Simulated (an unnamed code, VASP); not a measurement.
# Cross-check of CaF2 (Fluorite) between VASP and the unnamed code, part 2 of 2

One calculation is typed for both programs; each brings its own data sets and cutoff. How far apart do they land? The cell is taken from a series of VASP runs on this material, whose earlier steps may have relaxed, scaled or displaced it; both programs get it as it stands.

VASP 6.6.1 and the unnamed code.

So far. Step 2 (VASP: band structure, PBE): The run ends at a pressure of 1.00 GPa.

## Step 6: VASP: dielectric response, LDA

Level of this step: LDA; plane waves and PAW (Ca_sv, F) (VASP).

The response to a field tests empty states and converges slowly with the mesh.

INCAR

```
SYSTEM = CaF2
PREC = Accurate
ENCUT = 460
EDIFF = 1E-08
NELM = 100
ISMEAR = 0
SIGMA = 0.01
LREAL = .FALSE.
ALGO = Normal
GGA = CA
NBANDS = 18
LORBIT = 11
LWAVE = .FALSE.
LCHARG = .FALSE.
KPAR = 4
LEPSILON = .TRUE.
```

POSCAR

```
CaF2
1.0
    0.0000000000      2.7310000000      2.7310000000
    2.7310000000      0.0000000000      2.7310000000
    2.7310000000      2.7310000000      0.0000000000
Ca F
1 2
Direct
    0.0000000000      0.0000000000      0.0000000000
    0.7500000000      0.7500000000      0.7500000000
    0.2500000000      0.2500000000      0.2500000000
```

KPOINTS

```
Automatic mesh
0
Gamma
10 10 10
0 0 0
```

PAW data sets: Ca_sv and F (LDA family, release 64).

Launch:

```
mpirun -np 4 vasp_std
```

Numbers of over 12 decimals in the logs are rounded to 6 here.

What it wrote:

```text
[banner, memory and clock lines left out]
running    4 mpi-ranks, on    1 nodes
[...]
LDA part: xc-table for (Slater(with rela. corr.)+CA(PZ))
 , standard interpolation
 POSCAR, INCAR and KPOINTS ok, starting setup
[...]
entering main loop
       N       E                     dE             d eps       ncg     rms          rms(c)
DAV:   1     0.203897901178E+03    0.20390E+03   -0.12780E+04  1692   0.124E+03
DAV:   2    -0.104036843466E+02   -0.21430E+03   -0.20920E+03  2094   0.349E+02
DAV:   3    -0.199067325618E+02   -0.95030E+01   -0.94747E+01  1832   0.792E+01
DAV:   4    -0.202358820866E+02   -0.32915E+00   -0.32877E+00  2782   0.115E+01
[...]
DAV:  13    -0.189655107490E+02   -0.58934E-07   -0.13912E-06  1868   0.109E-02    0.255E-03
DAV:  14    -0.189655106373E+02    0.11177E-06   -0.57533E-07  1884   0.550E-03    0.185E-04
DAV:  15    -0.189655106383E+02   -0.10373E-08   -0.11849E-08  1372   0.115E-03
   1 F= -.18965511E+02 E0= -.18965511E+02  d E =-.773910E-13
[...]
RMM:  17    -0.156917584278E+00    0.39761E-06   -0.44474E-08  7232   0.142E-04    0.899E-05
RMM:  18    -0.156917472130E+00    0.11215E-06   -0.20214E-08  6466   0.836E-05    0.966E-06
 change of polarisation eV/A/(eV/A) component  2 :     0.000     0.295    -0.002
 dielectric tensor                  component  2 :     0.001     2.312    -0.009
 Linear response to external field, progress :
  Direction:   3
       N       E                     dE             d eps       ncg     rms          rms(c)
RMM:   1    -0.155377261482E+00   -0.15538E+00   -0.23024E-01  7895   0.362E+00
RMM:   2    -0.158426123351E+00   -0.30489E-02   -0.24698E-02  6803   0.792E-01    0.691E-01
RMM:   3    -0.151049840001E+00    0.73763E-02   -0.92235E-03  6649   0.708E-01    0.341E-01
RMM:   4    -0.153591201631E+00   -0.25414E-02   -0.48480E-03  7167   0.543E-01    0.102E-01
[...]
RMM:  16    -0.156917841389E+00    0.48900E-06   -0.14906E-07  7676   0.177E-04    0.236E-04
RMM:  17    -0.156917529402E+00    0.31199E-06   -0.48211E-08  7130   0.130E-04    0.713E-05
RMM:  18    -0.156917408379E+00    0.12102E-06   -0.15651E-08  6286   0.832E-05    0.294E-06
 change of polarisation eV/A/(eV/A) component  3 :    -0.001    -0.001     0.295
 dielectric tensor                  component  3 :    -0.004    -0.003     2.312
 Born effective charges drift removed
```

Parts of OUTCAR (step 6):

```text
  Total       -1.9183462     -1.9183462     -1.9183462      0.0000000     -0.0000000     -0.0000000
  in kB      -75.4470862    -75.4470862    -75.4470862      0.0000000     -0.0000000     -0.0000000
  external PRESSURE =     -75.4470862 kB  Pullay stress =       0.0000000 kB

 POSITION                                       TOTAL-FORCE (eV/Angst)
 -----------------------------------------------------------------------------------
      0.00000      0.00000      0.00000         0.000000     -0.000000      0.000000
      4.09650      4.09650      4.09650        -0.000000      0.000000     -0.000000
      1.36550      1.36550      1.36550        -0.000000     -0.000000      0.000000
 -----------------------------------------------------------------------------------
    total drift:                                0.000000      0.000000      0.000000

 MACROSCOPIC STATIC DIELECTRIC TENSOR (including local field effects in DFT)
 ------------------------------------------------------
           2.311605     0.000000    -0.000000
           0.000000     2.311605    -0.000000
          -0.000000    -0.000000     2.311605
 ------------------------------------------------------

[... 1 part as in an earlier step ...]

[... 1 further part left out ...]
```

Energies printed during the response cycles are not total energies of the cell.

## Step 7: unnamed code: dielectric response, LDA

The same cell, functional (in two slightly different forms) and mesh now go to the unnamed code, which takes its cutoff from its data sets.

The cell is taken from a series of VASP runs on this material, whose earlier steps may have relaxed, scaled or displaced it; both programs get it as it stands.

input.yaml

```yaml
crystal:
  lattice:
    - [0.0, 2.731, 2.731]
    - [2.731, 0.0, 2.731]
    - [2.731, 2.731, 0.0]
  atoms:
    - { symbol: Ca, position: [0.0, 0.0, 0.0] }
    - { symbol: F, position: [0.75, 0.75, 0.75] }
    - { symbol: F, position: [0.25, 0.25, 0.25] }
hamiltonian:
  xc: lda
  pseudopotentials: { kind: paw }
kpoints:
  mp_grid: { grid: [10, 10, 10] }
scf:
  occupations: { method: fixed }
dielectric:
  method: response
```

Launch:

```
dft run input.yaml --threads 2 --pin off --max-ram 4608MiB --backend cpu --events-out ev --progress --plain --runs-dir out
```

What it wrote:

```text
[...]
Crystal: 3 atoms, lattice volume = 40.738 Å³
Basis set: ecut = 420 eV, 821 PW (Γ), exchange–correlation on 54×54×54 points (8 copies of the dense FFT grid, shifted against one another)
Bands: 16, of which v1, the nominal top of the filled ones, is band 12 counted from 1 (11 counted from 0)
Symmetry: 48 space group operations
k-points: 102 of 1000 (irreducible under 8 space group operations, time reversal used)
[...]
-0.00000    2.36358   -0.00000
         0.00000    0.00000    2.36358
    site 1:
        -1.18179   -0.00000    0.00000
         0.00000   -1.18179    0.00000
         0.00000   -0.00000   -1.18179
    site 2:
        -1.18179   -0.00000   -0.00000
         0.00000   -1.18179    0.00000
         0.00000   -0.00000   -1.18179
  Z* charge neutrality: 1.654e-5 e pre-enforcement
  k-mesh period / interband length: 38.6 Å / 0.89 Å = 43.56 at k = (0.0000, 0.0000, 0.0000), direct gap 7.184 eV — 14 or more, which is no proof of convergence
[key lines of the parts left out:]
SCF converged after 7 iterations
Free energy (F): -3366.591789 eV
Fermi energy:    2.890553 eV
```

It took 12 s on 2 threads of Arm Neoverse V1, shared host; peak memory 0.44 GiB; 23 s of CPU time.

## Step 8: Side by side

What differs besides the data sets and the points named for the pairs above, as far as they apply: the two LDA forms differ slightly; VASP's log shows a relativistic correction to its local exchange, the unnamed code's none. Total energies have different zeros and are not compared.

Compared:

```tsv
quantity	unnamed code	VASP	difference
ε∞ xx	2.32	2.31	+0.32 %
ε∞ yy	2.32	2.31	+0.32 %
ε∞ zz	2.32	2.31	+0.32 %
Born charge of Ca1 (mean of the diagonal) (e)	2.36	2.36	0.00
Born charge of F2 (mean of the diagonal) (e)	-1.18	-1.18	0.00
```

## Step 9: unnamed code: single point, LDA

With cell and atoms fixed, the geometry can't cause a difference; cores, projectors, grids and the points listed under the comparison can.

The cell is taken from a series of VASP runs on this material, whose earlier steps may have relaxed, scaled or displaced it; both programs get it as it stands.

input.yaml, the sections that differ from step 7:

```yaml
kpoints:
  mp_grid: { grid: [5, 5, 5] }
scf:
  occupations: { method: gaussian, width: 0.01 }
  n_extra_bands: 4
output:
  forces: true
  stress: true
  eigenvalues: true
# crystal, hamiltonian: as in step 7
# dielectric: removed
```

What it wrote:

```text
[...]
Crystal: 3 atoms, lattice volume = 40.738 Å³
Basis set: ecut = 420 eV, 821 PW (Γ)
Bands: 16, of which v1, the nominal top of the filled ones, is band 12 counted from 1 (11 counted from 0)
Symmetry: 48 space group operations
[...]
k-points: 10 of 125
[...]
--- Band table (eV; the first three rows and the last of 10) ---
  k-point 0: bands = [... 8 lower, 0.7285, 2.6313, 2.6313, 2.6313, 9.8156, 11.9369, 11.9369, 14.0858]
  k-point 1: bands = [... 8 lower, 1.0362, 2.2089, 2.4537, 2.4537, 10.7464, 12.0144, 12.0144, 13.7676]
  k-point 2: bands = [... 8 lower, 1.5050, 1.6774, 2.1158, 2.1158, 12.1371, 12.1371, 12.1772, 13.4345]
  k-point 9: bands = [... 8 lower, 1.5830, 2.0163, 2.5510, 2.6642, 11.1539, 12.4949, 12.7368, 12.9136]
[key lines of the parts left out:]
SCF converged after 6 iterations
Free energy (F): -3366.591251 eV
Fermi energy:    6.321368 eV
P = ⅓ Tr σ = -6.4575 GPa (-64.575 kbar)
```

Wall time 0.45 s (2 threads); peak memory 0.25 GiB; 0.74 s of CPU time.

The run ends at a pressure of -6.46 GPa.

## Step 10: VASP: single point, LDA

The same cell, functional (in two slightly different forms), mesh and smearing now go to VASP, with its own data sets and cutoff.

INCAR

```
SYSTEM = CaF2
PREC = Accurate
ENCUT = 520
EDIFF = 1E-08
NELM = 100
ISMEAR = 0
SIGMA = 0.01
LREAL = .FALSE.
ALGO = Normal
GGA = CA
NBANDS = 18
LORBIT = 11
LWAVE = .TRUE.
LCHARG = .FALSE.
KPAR = 4
```

POSCAR is that of step 6.

KPOINTS

```
Automatic mesh
0
Gamma
5 5 5
0 0 0
```

The projector-augmented-wave data sets are Ca_sv_GW and F_GW (LDA family, release 64).

Launch:

```
mpirun -np 4 vasp_std
```

What it wrote:

```text
[... set-up lines as in an earlier step ...]
 entering main loop
       N       E                     dE             d eps       ncg     rms          rms(c)
DAV:   1     0.306448981365E+03    0.30645E+03   -0.12443E+04   360   0.136E+03
DAV:   2    -0.319356607659E+01   -0.30964E+03   -0.29725E+03   572   0.503E+02
DAV:   3    -0.266008580165E+02   -0.23407E+02   -0.23214E+02   534   0.166E+02
DAV:   4    -0.270025912027E+02   -0.40173E+00   -0.40091E+00   608   0.216E+01
[...]
DAV:  12    -0.238934457184E+02    0.47717E-05   -0.18726E-05   482   0.371E-02    0.318E-03
DAV:  13    -0.238934457779E+02   -0.59487E-07   -0.72769E-07   614   0.122E-02    0.157E-03
DAV:  14    -0.238934457782E+02   -0.28194E-09   -0.99794E-08   562   0.436E-03
   1 F= -.23893446E+02 E0= -.23893446E+02  d E =-.161286E-27
 writing wavefunctions
```

Parts of OUTCAR (step 10):

```text
  Total       -2.4719547     -2.4719547     -2.4719547     -0.0000000      0.0000000      0.0000000
  in kB      -97.2200835    -97.2200835    -97.2200835     -0.0000000      0.0000000      0.0000000
  external PRESSURE =     -97.2200835 kB  Pullay stress =       0.0000000 kB

 POSITION                                       TOTAL-FORCE (eV/Angst)
 -----------------------------------------------------------------------------------
      0.00000      0.00000      0.00000        -0.000000      0.000000      0.000000
      4.09650      4.09650      4.09650         0.000000      0.000000      0.000000
      1.36550      1.36550      1.36550        -0.000000     -0.000000     -0.000000
 -----------------------------------------------------------------------------------
    total drift:                                0.000000     -0.000000      0.000000

  FREE ENERGIE OF THE ION-ELECTRON SYSTEM (eV)
  ---------------------------------------------------
  free  energy   TOTEN  =       -23.8934457782 eV

  energy  without entropy=      -23.8934457782  energy(sigma->0) =      -23.89344578

[... 3 further parts left out ...]
[key lines of the parts left out:]
E-fermi :   0.5549
```

The run ends at a pressure of -9.72 GPa.

## Step 11: Differences

What differs besides the data sets and the points named for the pairs above, as far as they apply: the cutoff is 420 eV in the unnamed code and 520 eV in VASP. Total energies have different zeros and are not compared.

The two programs side by side:

```tsv
quantity	unnamed code	VASP	difference
gap on the k mesh (eV)	6.989	6.983	+0.005
```

Not compared: the pressure (VASP's GW data sets at this cutoff don't carry it). A gap on the mesh is an upper bound, since the band edges may lie between its points.

## Step 12: Further runs

Further runs change the set-up of one program: the unnamed code's method, potentials or start, or VASP's data sets, cutoff or form of LDA. The table gives the unnamed code less VASP for each quantity, since a change that brings one quantity closer may part another.

```tsv
run	gap on the k mesh (eV)
as above	0.0053
cores kept as stored	0.0050
The unnamed code's larger PAW set (cutoff 1300 eV)	-0.0070
norm-conserving potentials (cutoff 1143 eV)	0.027
```

Wall times of the further runs, in the table's order: the unnamed code 0.41 s, the unnamed code 1.5 s and the unnamed code 0.93 s, on 2 threads of Arm Neoverse V1, shared host.

## Step 13: Outcome

```json
{
  "difference in pressure (band structure, PBE)": "1.2 GPa",
  "difference in ε∞ xx (dielectric response, LDA)": "0.32 %",
  "difference in gap on the k mesh (single point, LDA)": "0.0053 eV"
}
```

What this shows: The difference in pressure is 1.2 GPa (band structure, PBE), beyond the 1 GPa picked in this series as the mark of a large difference. VASP's data sets differ among the pairs, so a change from pair to pair isn't the functional's or the coupling's alone. Band structure, PBE, the unnamed code's larger PAW set (cutoff 1300 eV): the difference in gap over the path points goes from 0.018 to 0.012 eV. Band structure, PBE, norm-conserving potentials (cutoff 1320 eV): the difference in gap over the path points goes from 0.018 to 0.0047 eV. Single point, LDA, the unnamed code's larger PAW set (cutoff 1300 eV): the difference in gap on the k mesh goes from 0.0053 to -0.0070 eV. Single point, LDA, norm-conserving potentials (cutoff 1143 eV): the difference in gap on the k mesh goes from 0.0053 to 0.027 eV. 2 further runs of this series are not shown here. How closely two codes agree says nothing of how well the functional describes the real material.

[Lines on the potential files, build, host, timing and source positions are cut from VASP's logs without a mark.]

[Logs are printed without paths, hosts, clocks, repeated set-up lines and the standing remarks that a program may print on its own settings, such as how far it seeks lower states.]

[Hosts, paths, dates, database ids (printed as entryN), source tags and the programs' standing remarks are cut or masked in the printed files.]
